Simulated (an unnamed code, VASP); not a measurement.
# Cross-check of Ni (Nickel) between VASP and the unnamed code

Aim: how closely do two programs agree when they are given the same cell, functional and k mesh? The cell is taken from a series of runs on this material, whose earlier steps may have relaxed, scaled, displaced or heated it; both programs get it as it stands.

Calculated with the unnamed code; plane waves, with VASP 6.6.1 beside it; PBEsol.

### 1. Starting point

The structure is cubic, space group Fm-3m (No. 225). The conventional cell has a = 3.464 Å, b = 3.464 Å, c = 3.464 Å, α = 90.00°, β = 90.00°, γ = 90.00°. Nearest to Ni lie 12 Ni at 2.45 Å.

### 2. The unnamed code: elastic constants, PBEsol

The unnamed code runs on its PAW soft_1 files.

Elastic constants are differences of stresses under small strains, so they test the stress and the mesh.

Contents of input.yaml:

```yaml
crystal:
  lattice:
    - [0.0, 1.7321862534, 1.7321862534]
    - [1.7321862534, 0.0, 1.7321862534]
    - [1.7321862534, 1.7321862534, 0.0]
  atoms:
    - { symbol: Ni, position: [0.0, 0.0, 0.0], spin: 0.71 }
kpoints:
  mp_grid: { grid: [26, 26, 26] }
hamiltonian:
  xc: pbesol
  pseudopotentials: { kind: paw, paw: { folder: soft_1 }, xc_functional: pbe }
scf:
  occupations: { method: fermi_dirac, width: 0.08 }
output:
  forces: true
  stress: true
  eigenvalues: true
  populations: true
magnetization:
  spin_polarized: true
elastic:
  mode: relaxed_ion
  amplitude: 0.01
basis:
  ecutwfc: 320
```

Command:

```sh
$ dft run input.yaml --threads 4 --pin off --max-ram 8192MiB --backend cpu --events-out ev --progress --plain --runs-dir out
```

Numbers of over 12 decimals in the logs are rounded to 6 here.

The program printed:

```text
Warning: basis.ecutwfc = 320 eV is below the records' recommended 420 eV, and the density's cutoff is lower with it unless basis.ecutrho_ratio is high enough to keep the records' density cutoff: compare with a run at a higher cutoff
Engine: dft, x86_64-unknown-linux-gnu
Pseudopotentials: kind: paw
Pseudopotential: Ni, paw, valence charge 18, recommended cutoff 420 eV (normal), soft_1/Ni.paw
Functional definition: PBEsol
  exchange = pbesol_x
  correlation = pbesol_c
Crystal: 1 atoms, lattice volume = 10.395 Å³
Basis set: ecut = 320 eV, 137 PW (Γ), exchange–correlation on 30×30×30 points (8 copies of the dense FFT grid, shifted against one another)
Bands: 14, of which v1, the nominal top of the filled ones, is band 9 counted from 1 (8 counted from 0)
Symmetry: 48 space group operations
Space group: Fm-3m (ITA 225), of the structure as read, at distance tolerance 2.2e-5 Å
Magnetic group: BNS 225.116 (UNI 1618), of the structure as read, at distance tolerance 2.2e-5 Å
k-points: 511 of 17576
Non-local potential: Ni, projectors of the file, l = 0: 3, l = 1: 2, l = 2: 3, l = 3: 1
PAW form: soft (Blöchl's): semilocal exchange-correlation on the pseudo side does not see the compensation charge
PAW frozen core: Ni, regenerated for the run's functional, and the local potential with it (the file was generated under x = pbe(κ = 0.804, μ = 0.219515), c = pbe(β = 0.066725))
PAW one-centre angular grid: Ni, 590 points (default); XC on 64 Gauss nodes
Initial density: superposition of atomic densities (chi_scale 0.1, normalization cell)
Starting moments: Σ|m| = 0.71 μB on 1 of 1 site
Initial wavefunctions: pseudopotential atomic-orbital guess
Functional: x = pbesol(κ = 0.804, μ = 0.123457), c = pbesol(β = 0.046)
SCF 1 converged in 9 iterations: F = -5804.870653 eV  dr2 = 3.45e-8
  greatest PAW one-centre occupation: 1.001 electrons in one spin orbital (limit 2), on the Ni atom at site 0 (counted from 0), in its partial waves of l = 1
a single point of the input's cell can leave the moments in the input for a lower state (scf.lower_state_search): this run first made a single point of its cell. This run's own SCFs start from the density of the state that the single point found, with the moments in the input. The single point stayed on the moments in the input.
Initial density: read from a saved state, or passed on in memory by an earlier SCF of this step, an earlier step, the calling program or the single point that the run made first
Stability of the state it starts from, as read at its close in the collinear treatment: not read negative (Ritz values of 1 − χ₀K, real part plus size of imaginary part, from 0.92 to 1.0, by its mixing steps under the symmetry group of the SCF that read it); its run was given moments
Starting moments: Σ|m| = 0.71 μB on 1 of 1 site; this step starts from the density that it was given
iter 1 solved again at ethr=2.85e-9 eV; its pass at ethr=3.10e-3 eV (dr2=5.12e-7 eV) is discarded
SCF iter   1: F=—  HF=-5804.870653 eV  |F-HF|=—  |Δ(HF+E_count)|=         —  Δρ=3.74e-6 (↑3.74e-6 ↓3.52e-6)  dr2=3.01e-9  dr2_m=2.58e-11  M=0.612 μB ∫|m|=0.689 μB  β_m=0.65  ethr=2.85e-9  ⟨swp⟩=3.1  Hψ=104768  notcnv=0
preconditioner: auto → none  [metal: Δε(μ)=0.001 eV  Ē_g=17.260 eV  σ=0.080 eV  W_gap=0.00  n_scr=0 (ndim 8)  ℏωp=36.4 eV  f_vac=0.000  D(μ)=1.66/eV (n_scr^D=26)]
SCF iter   2: F=—  HF=-5804.870653 eV  |F-HF|=—  |Δ(HF+E_count)|=   6.85e-9  Δρ=4.04e-6 (↑4.04e-6 ↓2.17e-6)  dr2=1.70e-9  dr2_m=8.84e-11  M=0.612 μB ∫|m|=0.689 μB  β_m=0.34  ethr=1.67e-11  ⟨swp⟩=2.0  Hψ=23756  notcnv=0
SCF iter   3: F=—  HF=-5804.870653 eV  |F-HF|=—  |Δ(HF+E_count)|=   1.41e-9  Δρ=2.16e-6 (↑5.24e-7 ↓2.16e-6)  dr2=4.38e-10  dr2_m=7.77e-11  M=0.612 μB ∫|m|=0.689 μB  β_m=0.67  ethr=9.43e-12  ⟨swp⟩=2.5  Hψ=22560  notcnv=0
SCF iter   4: F=—  HF=-5804.870653 eV  |F-HF|=—  |Δ(HF+E_count)|=   3.59e-9  Δρ=2.63e-6 (↑4.69e-7 ↓2.63e-6)  dr2=5.52e-10  dr2_m=1.26e-10  M=0.612 μB ∫|m|=0.689 μB  β_m=0.84  ethr=2.44e-12  ⟨swp⟩=2.1  Hψ=18956  notcnv=0
SCF iter   5: F=—  HF=-5804.870653 eV  |F-HF|=—  |Δ(HF+E_count)|=   1.26e-9  Δρ=5.27e-7 (↑9.73e-8 ↓5.27e-7)  dr2=2.26e-11  dr2_m=5.21e-12  M=0.612 μB ∫|m|=0.689 μB  β_m=0.84  ethr=2.44e-12  ⟨swp⟩=2.5  Hψ=22729  notcnv=0
SCF iter   6: F=—  HF=-5804.870653 eV  |F-HF|=—  |Δ(HF+E_count)|=  5.18e-11  Δρ=8.61e-8 (↑3.06e-8 ↓8.61e-8)  dr2=7.89e-13  dr2_m=8.05e-14  M=0.612 μB ∫|m|=0.689 μB  β_m=0.92  ethr=1.25e-13 (applied; sched 1.00e-12)  ⟨swp⟩=2.2  Hψ=23221  notcnv=0
SCF iter   7: F=—  HF=-5804.870653 eV  |F-HF|=—  |Δ(HF+E_count)|=  9.09e-13  Δρ=1.36e-8 (↑7.27e-9 ↓1.36e-8)  dr2=2.46e-14  dr2_m=1.12e-15  M=0.612 μB ∫|m|=0.689 μB  β_m=0.96  ethr=4.39e-15 (applied; sched 1.00e-12)  ⟨swp⟩=2.2  Hψ=21187  notcnv=0
[...]
SCF iter  11: F=—  HF=-5804.868561 eV  |F-HF|=—  |Δ(HF+E_count)|=  9.09e-13  Δρ=7.46e-8 (↑4.09e-8 ↓7.46e-8)  dr2=7.06e-13  dr2_m=2.88e-14  M=0.612 μB ∫|m|=0.689 μB  β_m=0.69  ethr=6.74e-15 (applied; sched 1.00e-12)  ⟨swp⟩=2.2  Hψ=94998  notcnv=0  defer=1903
[...]
SCF iter   4: F=—  HF=-5804.870288 eV  |F-HF|=—  |Δ(HF+E_count)|=  2.76e-10  Δρ=1.49e-6 (↑1.49e-6 ↓1.15e-6)  dr2=2.02e-11  dr2_m=1.56e-10  M=0.612 μB ∫|m|=0.689 μB  β_m=0.84  ethr=1.00e-12  ⟨swp⟩=2.0  Hψ=113534  notcnv=0  defer=14
SCF iter   5: F=—  HF=-5804.870288 eV  |F-HF|=—  |Δ(HF+E_count)|=  4.91e-11  Δρ=7.08e-7 (↑4.92e-7 ↓7.08e-7)  dr2=3.53e-11  dr2_m=8.80e-12  M=0.612 μB ∫|m|=0.689 μB  β_m=0.74  ethr=1.12e-13 (applied; sched 1.00e-12)  ⟨swp⟩=2.3  Hψ=108753  notcnv=0  defer=1760
SCF iter   6: F=—  HF=-5804.870288 eV  |F-HF|=—  |Δ(HF+E_count)|=  1.00e-11  Δρ=1.36e-7 (↑5.66e-8 ↓1.36e-7)  dr2=3.99e-13  dr2_m=8.19e-13  M=0.612 μB ∫|m|=0.689 μB  β_m=0.87  ethr=1.96e-13 (applied; sched 1.00e-12)  ⟨swp⟩=2.2  Hψ=97434  notcnv=0  defer=1203
SCF iter   7: F=-5804.870288 eV  HF=-5804.870288 eV  |F-HF|=9.09e-13  |Δ(HF+E_count)|=  9.09e-13  Δρ=3.97e-8 (↑1.11e-8 ↓3.97e-8)  dr2=6.65e-14  dr2_m=3.14e-14  M=0.612 μB ∫|m|=0.689 μB  ethr=1.00e-12  ⟨swp⟩=3.6  Hψ=190053  notcnv=0
SCF 10 converged in 7 iterations: F = -5804.870288 eV  dr2 = 6.65e-14
SCF converged after 8 iterations
Magnetization: 0.6117 μB (9.3059 up, 8.6941 down)
Absolute magnetization: 0.6903 μB (∫|ρ↑−ρ↓|, with the PAW one-centre terms)
Spin contamination: 0.0054 ħ² per cell (⟨S²⟩ above its minimum at these occupations)
Per-site moments (μB) at R_I (Å): [(0.645013, 1.010494)]
Free energy (F): -5804.870653 eV
Harris-Foulkes:  -5804.870653 eV  (|F-HF|=0.00e0)
Internal energy: -5804.836308 eV  (E = F + TS)
E sigma→0 (E₀):  -5804.853481 eV
Entropy (-TS):   -0.034345 eV (-34.345 meV/atom)
Fermi energy:    18.774532 eV
--- Per-component energies (eV) ---
  E_band       = -273.806737
  E_kinetic    = 339.882782
  E_local      = -2666.423763  (includes V_loc(G=0)·N_el)
  E_nonlocal   = -109.200697
  E_hartree    = 1457.210270
  E_xc         = -112.202134
  E_vxc        = -145.422738  (∫ρ·V_xc dr)
  E_paw        = -1627.075672  (= ΣΔE_a)
  E_vpaw       = -607.065074  (= ΣTr[D̂ρ^β])
  E_aug_tail   = 0.002209  (compensation charges beyond the density's cutoff)
  E_ewald      = -3087.226592
  E_core_change = 0.197289  (= ΣΔE_core)
  E_smearing   = -0.034345  (= −TS)
  E_closure    = 0.000000  (closes the sum)
  Σ components = -5804.870653   (vs F -5804.870653, Δ=0.00e0)
--- Forces (eV/Å), atoms counted from 1 ---
  atom   1  Ni    -0.00000000     0.00000000     0.00000000
  max |Σ_I F_I| component: 1.64e-31 eV/Å
--- Stress (GPa, compression-positive) ---
        2.055566       0.000000       0.000000
        0.000000       2.055566      -0.000000
       -0.000000      -0.000000       2.055566
  P = ⅓ Tr σ = 2.0556 GPa (20.556 kbar)
--- Band table (eV; the first three rows and the last of 1022) ---
  k-point 0 ↑: bands = [... 5 lower, 16.2240, 16.2240, 16.2240, 17.4853, 17.4853, 42.6195, 46.9640, 46.9640, ... 1 higher]
  k-point 1 ↑: bands = [... 5 lower, 16.2076, 16.2384, 16.2384, 17.4793, 17.4793, 42.4729, 45.9636, 46.7943, ... 1 higher]
  k-point 2 ↑: bands = [... 5 lower, 16.1605, 16.2791, 16.2791, 17.4636, 17.4636, 41.8206, 44.6219, 46.4140, ... 1 higher]
  k-point 510 ↓: bands = [... 5 lower, 15.9037, 16.2887, 18.0023, 19.1736, 26.3122, 27.4942, 29.1537, 30.4696, ... 1 higher]
--- Elastic constants: 2 strain directions × 4 members + reference (group order 48) ---
  dense FFT box of the reference and of every strained cell: 15×15×15
  strains applied: 11, 23; error gains: componentwise 1.00 (the most a stress slope's error grows in a printed constant), spectral 1.73 (1 for all six strains in a standard setting)
  C = ∂σ_k/∂η_j (tension-positive GPa; Voigt order 11 22 33 23 13 12):
       317.529    189.969    189.969     -0.000     -0.000     -0.000
       189.969    317.529    189.969      0.000     -0.000      0.000
       189.969    189.969    317.529      0.000      0.000     -0.000
         0.000     -0.000     -0.000    151.168     -0.000     -0.000
         0.000      0.000     -0.000      0.000    151.168     -0.000
        -0.000      0.000      0.000      0.000     -0.000    151.168
  reference stress σ⁰ (GPa):     -2.056     -2.056     -2.056      0.000      0.000     -0.000
  C* (energy form; C + prestress term) asymmetry max|C*_kj − C*_jk| = 2.842e-14 GPa — a small one proves nothing (zero by symmetry where the batch's group is 432, −43m or m−3m); a large one is finite-difference/SCF noise where every solve meets its electron count
  moduli (Voigt/Reuss/Hill, GPa): K = 232.49/232.49/232.49   G = 116.21/97.65/106.93   E = 278.15   ν = 0.301
  mechanically stable: yes (min eigenvalue of sym C = 127.56 GPa)
  strain η (Voigt 11):  stress-route row diagonal C_11 = 317.53 GPa, energy-path curvature d²(F+E_count+ΔE)/dδ²/Ω₀ = 324.74 GPa
    cells at ±δ against ±2δ: C11 319.22 and 324.29 GPa, apart by 1.60 % of the column's largest entry
         δ    σ_11 (GPa)             F (eV)   n_scf  n_hpsi   n_pw
    -2.000e-2      -8.8690       -5804.8636623      10  801977    141   relax 0 steps, max|allowed force component| 0.00e0 eV/Å
    -1.000e-2      -5.3416       -5804.8686530       8  853130    143   relax 0 steps, max|allowed force component| 0.00e0 eV/Å
     1.000e-2       1.0428       -5804.8709361       8  823059    146   relax 0 steps, max|allowed force component| 0.00e0 eV/Å
     2.000e-2       4.1025       -5804.8691949      15  1099911    146   relax 0 steps, max|allowed force component| 0.00e0 eV/Å
  strain η (Voigt 23):  stress-route row diagonal C_44 = 151.17 GPa, energy-path curvature d²(F+E_count+ΔE)/dδ²/Ω₀ = 159.70 GPa
    cells at ±δ against ±2δ: C44 151.45 and 152.28 GPa, apart by 0.55 % of the column's largest entry
         δ    σ_23 (GPa)             F (eV)   n_scf  n_hpsi   n_pw
    -2.000e-2      -3.0457       -5804.8685606      10  1463255    144   relax 0 steps, max|allowed force component| 0.00e0 eV/Å
    -1.000e-2      -1.5145       -5804.8702879       7  1401895    144   relax 0 steps, max|allowed force component| 0.00e0 eV/Å
     1.000e-2       1.5145       -5804.8702879       7  1382883    144   relax 0 steps, max|allowed force component| 0.00e0 eV/Å
     2.000e-2       3.0457       -5804.8685606      13  1822329    144   relax 0 steps, max|allowed force component| 0.00e0 eV/Å
--- Löwdin populations: 1 site ---
  site symbol       q [e]    m [muB]
     0     Ni     17.7773     0.6375
  spilling = 0.012372 (of n_electrons = 18.000000)
```

Run time: 3.7 min. Hardware: 4 threads of Intel Xeon at 2.50GHz (Skylake/Cascade Lake), shared host; peak memory 0.82 GiB.

The column dr2 measures how far the density is from self-consistency, as an energy; F and HF (Harris–Foulkes) agree once it is small.

(Continued in part 2 of 2.)

[Lines on the potential files, build, host, timing and source positions are cut from VASP's logs without a mark.]

[Logs are printed without paths, hosts, clocks, repeated set-up lines and the standing remarks that a program may print on its own settings, such as how far it seeks lower states.]

[Hosts, paths, dates, database ids (printed as entryN), source tags and the programs' standing remarks are cut or masked in the printed files.]

[VASP runs that did not converge can be left out without a line of their own.]
